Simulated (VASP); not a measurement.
# BaZn (Pm-3m) in VASP: notebook

One crystal, BaZn, is run at these levels: r2SCAN; tasks: single point.

Everything below comes from runs of VASP 6.6.1. Logs are shortened: lines on timing, memory, paths and dates and some standing lists are left out, and cuts for length are marked.

## 1. The structure

It takes space group Pm-3m (No. 221, cubic). The conventional cell has a = 4.079 Å, b = 4.079 Å, c = 4.079 Å, α = 90.00°, β = 90.00°, γ = 90.00°. Ba (site symmetry m-3m) is surrounded by 8 Zn at 3.53 Å. Zn (site symmetry m-3m) is surrounded by 8 Ba at 3.53 Å.

The cell comes from a database or a generator and needn't be the stable form of this composition.

## 2. Single point, r2SCAN

Contents of POSCAR:

```
BaZn
1.0
    4.0785133400      0.0000000000      0.0000000000
    0.0000000000      4.0785133400      0.0000000000
    0.0000000000      0.0000000000      4.0785133400
Ba Zn
1 1
Direct
    0.0000000000      0.0000000000      0.0000000000
    0.5000000000      0.5000000000      0.5000000000
```

Contents of INCAR.step1:

```
SYSTEM = BaZn
PREC     = Accurate       ! precision mode
ENCUT    = 520            ! plane-wave cutoff, eV
ISMEAR   = 0              ! smearing method
SIGMA    = 0.1            ! smearing width, eV
LREAL    = .FALSE.        ! projectors in reciprocal space
LASPH    = .TRUE.         ! aspherical terms in the spheres
NELM     = 100            ! most SCF steps
NBANDS   = 18             ! bands
GGA      = PE             ! functional
ALGO     = Normal         ! electronic algorithm
EDIFF    = 1E-4           ! SCF threshold, eV
LWAVE    = .TRUE.         ! write WAVECAR
LCHARG   = .FALSE.        ! write CHGCAR
```

Contents of INCAR.step2:

```
SYSTEM = BaZn
PREC     = Accurate       ! precision mode
ENCUT    = 520            ! plane-wave cutoff, eV
EDIFF    = 1E-6           ! SCF threshold, eV
ISMEAR   = 0              ! smearing method
SIGMA    = 0.1            ! smearing width, eV
LREAL    = .FALSE.        ! projectors in reciprocal space
LASPH    = .TRUE.         ! aspherical terms in the spheres
NELM     = 100            ! most SCF steps
ALGO     = Normal         ! electronic algorithm
ISIF     = 2              ! what is computed and relaxed
LWAVE    = .FALSE.        ! write WAVECAR
LCHARG   = .FALSE.        ! write CHGCAR
METAGGA  = R2SCAN         ! meta-GGA
LMIXTAU  = .TRUE.       
NBANDS   = 18             ! bands
ISTART   = 1
```

Contents of KPOINTS:

```
Automatic mesh
0
G
  10 10 10
  0 0 0
```

Potentials or basis: VASP PAW PBE potentials, release 64 (Ba_sv, Zn).

On the command line:

```bash
> cat potpaw_PBE.64/Ba_sv/POTCAR potpaw_PBE.64/Zn/POTCAR > POTCAR
> cp INCAR.step1 INCAR
> mpirun -np 1 vasp_std > vasp.out
> cp INCAR.step2 INCAR
> mpirun -np 1 vasp_std > vasp.out
```

OUTCAR:

```text
SYSTEM = BaZn
   PREC = Accurate
   ENCUT = 520
   EDIFF = 1E-6
   ISMEAR = 0
   LREAL = .FALSE.
   LASPH = .TRUE.
   NELM = 100
   ISIF = 2
   METAGGA = R2SCAN
   ISTART = 1

 ion  position               nearest neighbor table
   1  0.000  0.000  0.000-   2 3.53   2 3.53   2 3.53   2 3.53   2 3.53   2 3.53   2 3.53   2 3.53

   2  0.500  0.500  0.500-   1 3.53   1 3.53   1 3.53   1 3.53   1 3.53   1 3.53   1 3.53   1 3.53

  LATTYP: Found a simple cubic cell.
 ALAT       =     4.0785133400

  Lattice vectors:

 A1 = (   4.0785133400,   0.0000000000,   0.0000000000)
 A2 = (   0.0000000000,   4.0785133400,   0.0000000000)
 A3 = (   0.0000000000,   0.0000000000,   4.0785133400)

Analysis of symmetry for initial positions (statically):
=====================================================================
 Subroutine PRICEL returns:
 Original cell was already a primitive cell.

 Routine SETGRP: Setting up the symmetry group for a
 simple cubic supercell.

 Subroutine GETGRP returns: Found 48 space group operations
 (whereof 48 operations were pure point group operations)
 out of a pool of 48 trial point group operations.

The static configuration has the point symmetry O_h .

Analysis of symmetry for dynamics (positions and initial velocities):
=====================================================================
 Subroutine PRICEL returns:
 Original cell was already a primitive cell.

 Routine SETGRP: Setting up the symmetry group for a
 simple cubic supercell.

 Subroutine GETGRP returns: Found 48 space group operations
 (whereof 48 operations were pure point group operations)
 out of a pool of 48 trial point group operations.

The dynamic configuration has the point symmetry O_h .

 Subroutine INISYM returns: Found 48 space group operations
 (whereof 48 operations are pure point group operations),
 and found     1 'primitive' translations

----------------------------------------------------------------------------------------

                                     Primitive cell

  volume of cell :      67.8431

  direct lattice vectors                    reciprocal lattice vectors
     4.078513340  0.000000000  0.000000000     0.245187380  0.000000000  0.000000000
     0.000000000  4.078513340  0.000000000     0.000000000  0.245187380  0.000000000
     0.000000000  0.000000000  4.078513340     0.000000000  0.000000000  0.245187380

  length of vectors
     4.078513340  4.078513340  4.078513340     0.245187380  0.245187380  0.245187380

  position of ions in fractional coordinates (direct lattice)
     0.000000000  0.000000000  0.000000000
     0.500000000  0.500000000  0.500000000
[... 78 lines left out ...]
   LREAL  =      F    real-space projection
   EDIFFG = 0.1E-04   stopping-criterion for IOM
   NSW    =      0    number of steps for IOM
   IBRION =     -1    ionic relax: 0-MD 1-quasi-New 2-CG
   NFREE  =      0    steps in history (QN), initial steepest desc. (CG)
   ISIF   =      2    stress and relaxation
   ISYM   =      2    0-nonsym 1-usesym 2-fastsym
   POTIM  = 0.5000    time-step for ionic-motion
   TEBEG  =    0.0;   TEEND  =   0.0 temperature during run
   PSTRESS=    0.0 pullay stress
   NELECT =      22.0000    total number of electrons
   NUPDOWN=      -1.0000    fix difference up-down
   EMIN   =  10.00;   EMAX   =-10.00  energy-range for DOS
   EFERMI =   0.00;   METHOD = LEGACY
   ISMEAR =     0;   SIGMA  =   0.10  broadening in eV -4-tet -1-fermi 0-gaus
   EFERMI_NEDOS =   21; number of points for ismear=-14 and -15
   IALGO  =     38    algorithm
   IMIX   =      4    mixing-type and parameters
     AMIX     =   0.40;   BMIX     =  1.00
     AMIX_MAG =   1.60;   BMIX_MAG =  1.00
  volume/ion in A,a.u.               =      33.92       228.91
  Fermi-wavevector in a.u.,A,eV,Ry     =   1.124727  2.125426 17.211521  1.265011
  Thomas-Fermi vector in A             =   2.261400
   LORBIT       =      0    0 simple, 1 ext, 2 COOP (PROOUT), +10 PAW based schemes
   METAGGA = R2SCAN    functional components
   LHFCALC =     F    Hartree Fock is set to
   AEXX    =    0.0000 exact exchange contribution
   IVDW    =     0    specifies the selected vdW correction
   LEPSILON=     F    determine dielectric tensor
   LRPA    =     F    only Hartree local field effects (RPA)
 non-spin polarized calculation
 Gauss-broadening in eV      SIGMA  =   0.10
  energy-cutoff  :      520.00
  volume of cell :       67.84
 maximum number of plane-waves:      1856
   NGX = 15   NGY = 15   NGZ = 15

 number of electron      21.9999997 magnetization

 Free energy of the ion-electron system (eV)
  ---------------------------------------------------
  ext. energy  EPLUGINS =         0.00000000
  ---------------------------------------------------
  free energy    TOTEN  =       -35.62229280 eV

  energy without entropy =      -35.61333829  energy(sigma->0) =      -35.61781555

 E-fermi :   2.1608     XC(G=0):  -9.4325

 val. band max:        2.1558703216   @ k =   0.3000   0.3000   0.2000
 cond. band min:       2.1742425895   @ k =   0.5000   0.4000   0.4000
 fundamental gap:      0.0183722680
 Fermi energy:         2.1607799956

 k-point     1 :       0.0000    0.0000    0.0000
  band No.  band energies     occupation
      1     -27.1479      2.00000
      2     -11.7104      2.00000
      3     -11.7104      2.00000
      4     -11.7104      2.00000
      5      -5.1236      2.00000
      6      -5.1236      2.00000
[... 481 lines left out ...]
      5      -5.1008      2.00000
      6      -5.0637      2.00000
[... 10 lines left out ...]
     17       8.9927      0.00000
     18       9.6802      0.00000

 [... further k-points ...]

------------------------ aborting loop because EDIFF is reached ----------------------------------------

  FORCE on cell =-STRESS in cart. coord.  units (eV):
  Direction    XX          YY          ZZ          XY          YZ          ZX
  --------------------------------------------------------------------------------------
  -------------------------------------------------------------------------------------
  Total        0.1539570      0.1539570      0.1539570      0.0000000     -0.0000000      0.0000000
  in kB        3.6358362      3.6358362      3.6358362      0.0000000     -0.0000000      0.0000000
  external PRESSURE =       3.6358362 kB  Pullay stress =       0.0000000 kB

 VOLUME and BASIS-vectors are now :
 -----------------------------------------------------------------------------
  energy-cutoff  :      520.00
  volume of cell :       67.84
      direct lattice vectors                 reciprocal lattice vectors
     4.078513340  0.000000000  0.000000000     0.245187380  0.000000000  0.000000000
     0.000000000  4.078513340  0.000000000     0.000000000  0.245187380  0.000000000
     0.000000000  0.000000000  4.078513340     0.000000000  0.000000000  0.245187380

 POSITION                                       TOTAL-FORCE (eV/Angst)
 -----------------------------------------------------------------------------------
      0.00000      0.00000      0.00000         0.000000      0.000000      0.000000
      2.03926      2.03926      2.03926         0.000000      0.000000      0.000000
 -----------------------------------------------------------------------------------
    total drift:                                0.000000      0.000000      0.000000

  FREE ENERGIE OF THE ION-ELECTRON SYSTEM (eV)
  ---------------------------------------------------
  free  energy   TOTEN  =       -35.6222928050 eV

  energy  without entropy=      -35.6133382895  energy(sigma->0) =      -35.61781555
```

Run time: 3.8 min. Hardware: 1 thread of AMD EPYC 7R43 (Zen 3), shared host; peak memory 0.19 GiB.

What came out:

```
Free energy            : -35.6223 eV
Pressure               : 0.4 GPa
Band gap on the k mesh : none (metal or under the smearing width)
```

Caveat: the PAW data sets were made with another functional, which shifts forces and pressure a little. Spin-orbit coupling is left out, which matters for the levels of Ba.

## 3. Single point, r2SCAN

POSCAR is that of step 2.

Contents of INCAR.step1:

```
SYSTEM = BaZn
PREC = Accurate
ENCUT = 520
ISMEAR = 0
SIGMA = 0.1
LREAL = .False.
LASPH = .True.
NELM = 100
NBANDS = 18
GGA = PE
ALGO = Normal
EDIFF = 1E-4
LWAVE = .True.
LCHARG = .False.
```

Contents of INCAR.step2:

```
SYSTEM = BaZn
PREC = Accurate
ENCUT = 520
EDIFF = 1E-6
ISMEAR = 0
SIGMA = 0.1
LREAL = .False.
LASPH = .True.
NELM = 100
ALGO = Normal
ISIF = 2
LWAVE = .False.
LCHARG = .True.
METAGGA = R2SCAN
LMIXTAU = .True.
LELF = .True.
LVHAR = .True.
NBANDS = 18
ISTART = 1
```

Contents of KPOINTS:

```
regular mesh
0
Gamma
  4 4 4
  0 0 0
```

Potentials or basis: VASP PAW PBE potentials, release 64 (Ba_sv, Zn).

On the command line:

```bash
> cat potpaw_PBE.64/Ba_sv/POTCAR potpaw_PBE.64/Zn/POTCAR > POTCAR
> cp INCAR.step1 INCAR
> mpirun -np 1 vasp_std > vasp.out
> cp INCAR.step2 INCAR
> mpirun -np 1 vasp_std > vasp.out
```

Run time: 58 s. Hardware: 1 thread of Intel Xeon Platinum 8488C (Sapphire Rapids), shared host; peak memory 0.17 GiB.

The run converged. Its results:

```
Free energy            : -35.6058 eV
Pressure               : -0.3 GPa
Band gap on the k mesh : none (metal or under the smearing width)
```

Levels at points of the mesh, in eV from the Fermi level:
| k point | band 7 | band 8 | band 9 | band 10 | band 11 | band 12 | band 13 | band 14 | band 15 | band 16 |
| --- | --- | --- | --- | --- | --- | --- | --- | --- | --- | --- |
| (0.00, 0.00, 0.00) | -7.23 | -7.23 | -7.23 | -5.58 | 0.79 | 0.79 | 4.04 | 4.04 | 4.04 | 5.30 |
| (0.50, 0.00, 0.00) | -7.23 | -7.22 | -7.21 | -3.50 | -1.82 | 1.47 | 1.83 | 1.83 | 5.58 | 6.21 |
| (0.50, 0.50, 0.00) | -7.26 | -7.26 | -7.17 | -3.92 | 0.75 | 0.75 | 1.37 | 3.54 | 3.54 | 5.13 |
| (0.50, 0.50, 0.50) | -7.23 | -7.17 | -7.17 | -1.91 | -1.28 | -1.28 | -1.28 | 6.47 | 6.47 | 6.47 |

Caveat: the k mesh is coarse (spacing up to 0.39 Å⁻¹), so the values aren't converged; the PAW data sets were made with another functional, which shifts forces and pressure a little. Spin-orbit coupling is left out, which matters for the levels of Ba.
